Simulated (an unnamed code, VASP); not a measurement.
# HfS2 in two plane-wave programs, part 2 of 2

One calculation is typed for both programs; each brings its own data sets. How far apart do they land? The structure shown is the start of the unnamed-code relaxation below; VASP solves that cell, so the two are compared at the walk's first step.

VASP 6.6.1 and the unnamed code.

So far. Step 4 (Differences): The forces differ by 23 meV/Å r.m.s., which is 20.8 % of the r.m.s. force of 0.109 eV/Å (both taken over all components).

## Step 7: VASP: single point, LDA, start cell, pair 2

Level of this step: LDA; plane waves and PAW (Hf_pv, S) (VASP).

The same cell, functional (in two slightly different forms) and mesh now go to VASP, with its own data sets.

The input, INCAR:

```
SYSTEM = HfS2
PREC = Accurate
ENCUT = 400
EDIFF = 1E-06
NELM = 120
ISMEAR = 0
SIGMA = 0.01
LREAL = .FALSE.
ALGO = Normal
GGA = PW92
NBANDS = 17
LASPH = .TRUE.
LORBIT = 11
LWAVE = .FALSE.
LCHARG = .FALSE.
ISIF = 2
GGA_COMPAT = .FALSE.
EFERMI = MIDGAP
KPAR = 2
```

The input, POSCAR:

```
HfS2
1.0
    3.5918430000      0.0000000000      0.0000000000
   -1.7959220000      3.1106280000      0.0000000000
    0.0000000000      0.0000000000      5.7364590000
Hf S
1 2
Direct
    0.0000000000      0.0000000000      0.0000000000
    0.6666666667      0.3333333333      0.7454723376
    0.3333333333      0.6666666667      0.2545276624
```

The input, KPOINTS:

```
Automatic mesh
0
Gamma
9 9 6
0 0 0
```

PAW data sets: Hf_pv and S (LDA family, release 64).

Run with:

```
$ mpirun -np 2 vasp_std
```

Numbers of over 12 decimals in the logs are rounded to 6 here.

The program printed:

```text
[banner, memory and clock lines left out]
running    2 mpi-ranks, on    1 nodes
[...]
[... a notice as in an earlier step ...]

 LDA part: xc-table for (Slater(with rela. corr.)+PW92), standard interpolation
 POSCAR, INCAR and KPOINTS ok, starting setup
[...]
entering main loop
       N       E                     dE             d eps       ncg     rms          rms(c)
DAV:   1     0.756760449874E+02    0.75676E+02   -0.95331E+03  2108   0.937E+02
DAV:   2    -0.223860961333E+02   -0.98062E+02   -0.95323E+02  2777   0.216E+02
DAV:   3    -0.265576798584E+02   -0.41716E+01   -0.41596E+01  2820   0.407E+01
DAV:   4    -0.266043975359E+02   -0.46718E-01   -0.46690E-01  2930   0.497E+00
[...]
DAV:  11    -0.248480517713E+02   -0.30317E-04   -0.16710E-04  2954   0.839E-02    0.346E-01
DAV:  12    -0.248480148274E+02    0.36944E-04   -0.12697E-04  2510   0.637E-02    0.225E-02
DAV:  13    -0.248480157055E+02   -0.87808E-06   -0.98228E-06  2770   0.189E-02
   1 F= -.24848016E+02 E0= -.24848016E+02  d E =0.000000E+00
```

Parts of OUTCAR (step 7):

```text
  Total       -1.4242025     -1.4242032     -1.3051977      0.0000002      0.0000000      0.0000000
  in kB      -35.6018868    -35.6019032    -32.6270328      0.0000057      0.0000000      0.0000000
  external PRESSURE =     -34.6102742 kB  Pullay stress =       0.0000000 kB

 POSITION                                       TOTAL-FORCE (eV/Angst)
 -----------------------------------------------------------------------------------
      0.00000      0.00000      0.00000         0.000000      0.000000      0.000000
      1.79592      1.03688      4.27637        -0.000000      0.000000      0.406061
     -0.00000      2.07375      1.46009         0.000000      0.000000     -0.406061
 -----------------------------------------------------------------------------------
    total drift:                               -0.000000      0.000000      0.000000

  FREE ENERGIE OF THE ION-ELECTRON SYSTEM (eV)
  ---------------------------------------------------
  free  energy   TOTEN  =       -24.8480157055 eV

  energy  without entropy=      -24.8480157055  energy(sigma->0) =      -24.84801571

[... 1 part as in an earlier step ...]

[... 2 further parts left out ...]
[key lines of the parts left out:]
E-fermi :   4.1041
```

The run ends at a pressure of -3.46 GPa, with forces up to 0.41 eV/Å.

## Step 8: Differences

What differs besides the data sets and the points named for the pairs above, as far as they apply: the data sets hold 38 valence electrons in the unnamed code (on its PAW soft_1 files) and 22 in VASP. Total energies have different zeros and are not compared.

Forces (eV/Å; atoms numbered as in POSCAR):

```tsv
atom	unnamed code x, y, z	VASP x, y, z
Hf1	0.000, 0.000, 0.000	0.000, 0.000, 0.000
S2	0.000, 0.000, 0.357	0.000, 0.000, 0.406
S3	0.000, 0.000, -0.357	0.000, 0.000, -0.406
```

The forces differ by 23 meV/Å r.m.s., which is 12.0 % of the r.m.s. force of 0.191 eV/Å (both taken over all components).

## Step 9: unnamed code: relaxation, LDA

The two programs are compared at the cell with which this relaxation starts, whose forces are those of its first step. The cell compared in this pair holds 60.36 Å³, against 64.09 Å³ for the pair before.

The structure compared here is the start of the unnamed-code relaxation; VASP solves that cell, so the two are compared at the walk's first step.

The input, input.yaml:

```yaml
crystal:
  lattice:
    - [3.5206988562, 0.0, 0.0]
    - [-1.7603494281, 3.0490146485, 0.0]
    - [0.0, 0.0, 5.622835308]
  atoms:
    - { symbol: Hf, position: [0.0, 0.0, 0.0] }
    - { symbol: S, position: [0.6666666667, 0.3333333333, 0.7454723237] }
    - { symbol: S, position: [0.3333333333, 0.6666666667, 0.2545276763] }
kpoints:
  mp_grid: { grid: [9, 9, 6] }
hamiltonian:
  xc: lda
  pseudopotentials: { kind: paw, paw: { folder: soft_1 }, xc_functional: pbe }
scf:
  occupations: { method: fixed }
  lower_state_search: "off"
output:
  forces: true
  stress: true
  eigenvalues: true
relax:
  adjacent_minimum: "off"
  f_tol: 0.001
  max_steps: 60
  cell: { stress_tol: 0.01, fix: [volume] }
```

Run with:

```
$ dft run input.yaml --threads 18 --pin off --max-ram 92160MiB --backend cuda --events-out ev --progress --plain --runs-dir out --max-vram 78GiB
```

The program printed:

```text
[...]
Crystal: 3 atoms, lattice volume = 60.359 Å³
Basis set: ecut = 420 eV, 1165 PW (Γ)
Bands: 23, of which v1, the nominal top of the filled ones, is band 19 counted from 1 (18 counted from 0)
Symmetry: 12 space group operations
[...]
k-points: 62 of 486
[...]
--- Relaxed structure (5 steps of the walk, 5 accepted, 1 SCFs on fresh bases) ---
[...]
cell:  # Å, volume = 60.3592 Å³
    - [3.537501, 0, -2.143797106421535e-18]
    - [-1.768751, 3.063566, 5.359492766053542e-19]
    - [-3.4238140084133024e-18, -9.883699697063703e-19, 5.569548]
  atoms:
    - { symbol: Hf, position: [0, 0, 2.0406916375111898e-19] }
    - { symbol: S, position: [0.666667, 0.333333, 0.739565] }
    - { symbol: S, position: [0.333333, 0.666667, 0.260435] }
[key lines of the parts left out:]
SCF converged after 7 iterations
Free energy (F): -17221.306458 eV
Fermi energy:    10.128758 eV
P = ⅓ Tr σ = 1.2040 GPa (12.040 kbar)
```

The job ended after 8.5 s (1 × NVIDIA GB200 (shared by up to 2 runs) with 18 threads of Arm Neoverse V2, shared host; peak memory 1.1 GiB).

## Step 10: VASP: single point, LDA, start cell, pair 3

The same cell, functional (in two slightly different forms) and mesh now go to VASP, with its own data sets.

INCAR is that of step 7.

The input, POSCAR:

```
HfS2
1.0
    3.5206990000      0.0000000000      0.0000000000
   -1.7603490000      3.0490150000      0.0000000000
    0.0000000000      0.0000000000      5.6228350000
Hf S
1 2
Direct
    0.0000000000      0.0000000000      0.0000000000
    0.6666666667      0.3333333333      0.7454723462
    0.3333333333      0.6666666667      0.2545276538
```

KPOINTS is that of step 7.

Run with:

```
$ mpirun -np 2 vasp_std
```

The program printed:

```text
[... set-up lines as in an earlier step ...]
 entering main loop
       N       E                     dE             d eps       ncg     rms          rms(c)
DAV:   1     0.752176722664E+02    0.75218E+02   -0.96208E+03  2108   0.943E+02
DAV:   2    -0.224331481876E+02   -0.97651E+02   -0.95108E+02  2802   0.220E+02
DAV:   3    -0.264141727134E+02   -0.39810E+01   -0.39714E+01  2808   0.403E+01
DAV:   4    -0.264563528072E+02   -0.42180E-01   -0.42161E-01  2964   0.483E+00
[...]
DAV:  12    -0.248528587467E+02    0.41331E-04   -0.14443E-04  2414   0.690E-02    0.319E-02
DAV:  13    -0.248528594731E+02   -0.72644E-06   -0.10043E-05  2864   0.196E-02    0.441E-03
DAV:  14    -0.248528594788E+02   -0.57325E-08   -0.15128E-07  1298   0.280E-03
   1 F= -.24852859E+02 E0= -.24852859E+02  d E =0.000000E+00
```

Hardware: 2 MPI ranks of AMD EPYC 9R14 (Zen 4), shared host.

OUTCAR, selected parts (step 10):

```text
  Total        1.2709031      1.2709033      1.1271280      0.0000002      0.0000000     -0.0000000
  in kB       33.7348844     33.7348895     29.9185134      0.0000055      0.0000000     -0.0000000
  external PRESSURE =      32.4627624 kB  Pullay stress =       0.0000000 kB

 POSITION                                       TOTAL-FORCE (eV/Angst)
 -----------------------------------------------------------------------------------
      0.00000      0.00000      0.00000         0.000000      0.000000      0.000000
      1.76035      1.01634      4.19167         0.000000     -0.000000     -0.353982
      0.00000      2.03268      1.43117        -0.000000      0.000000      0.353982
 -----------------------------------------------------------------------------------
    total drift:                                0.000000     -0.000000      0.000000

  FREE ENERGIE OF THE ION-ELECTRON SYSTEM (eV)
  ---------------------------------------------------
  free  energy   TOTEN  =       -24.8528594788 eV

  energy  without entropy=      -24.8528594788  energy(sigma->0) =      -24.85285948

[... 1 part as in an earlier step ...]

[... 2 further parts left out ...]
[key lines of the parts left out:]
E-fermi :   4.6451
```

The run ends at a pressure of 3.25 GPa, with forces up to 0.35 eV/Å.

## Step 11: Side by side

What differs besides the data sets and the points named for the pairs above, as far as they apply: the data sets hold 38 valence electrons in the unnamed code (on its PAW soft_1 files) and 22 in VASP. Total energies have different zeros and are not compared.

Forces (eV/Å; atoms numbered as in POSCAR):

```tsv
atom	unnamed code x, y, z	VASP x, y, z
Hf1	0.000, 0.000, 0.000	0.000, 0.000, 0.000
S2	0.000, 0.000, -0.399	0.000, 0.000, -0.354
S3	0.000, 0.000, 0.399	0.000, 0.000, 0.354
```

The forces differ by 21 meV/Å r.m.s., which is 12.8 % of the r.m.s. force of 0.167 eV/Å (both taken over all components).

## Step 12: Summary of results

```yaml
r_m_s_force_difference_single_point_lda_start_cell_pair_1: 23 meV/Å
r_m_s_force_difference_single_point_lda_start_cell_pair_2: 23 meV/Å
r_m_s_force_difference_single_point_lda_start_cell_pair_3: 21 meV/Å
```

What this shows: The r.m.s. force difference is 23 meV/Å (single point, LDA, start cell, pair 2), beyond the 12 meV/Å picked in this series as the mark of a large difference. The data sets hold unlike numbers of valence electrons (38 in the unnamed code and 22 in VASP), so part of the differences may come from the potentials. Single point, LDA, start cell, pair 1, VASP with the data sets Hf_sv and S and a cutoff of 520 eV: r.m.s. force difference goes from 23 to 15 meV/Å. What causes the difference of the single point, LDA, start cell, pair 2 pair stays open here. What causes the difference of the single point, LDA, start cell, pair 3 pair stays open here. 7 further pairs of this series are not shown here. How closely two codes agree says nothing of how well the functional describes the real material.

[Lines on the potential files, build, host, timing and source positions are cut from VASP's logs without a mark.]

[Logs are printed without paths, hosts, clocks, repeated set-up lines and the standing remarks that a program may print on its own settings, such as how far it seeks lower states.]

[Hosts, paths, dates, database ids (printed as entryN), source tags and the programs' standing remarks are cut or masked in the printed files.]

[VASP runs that did not converge can be left out without a line of their own.]
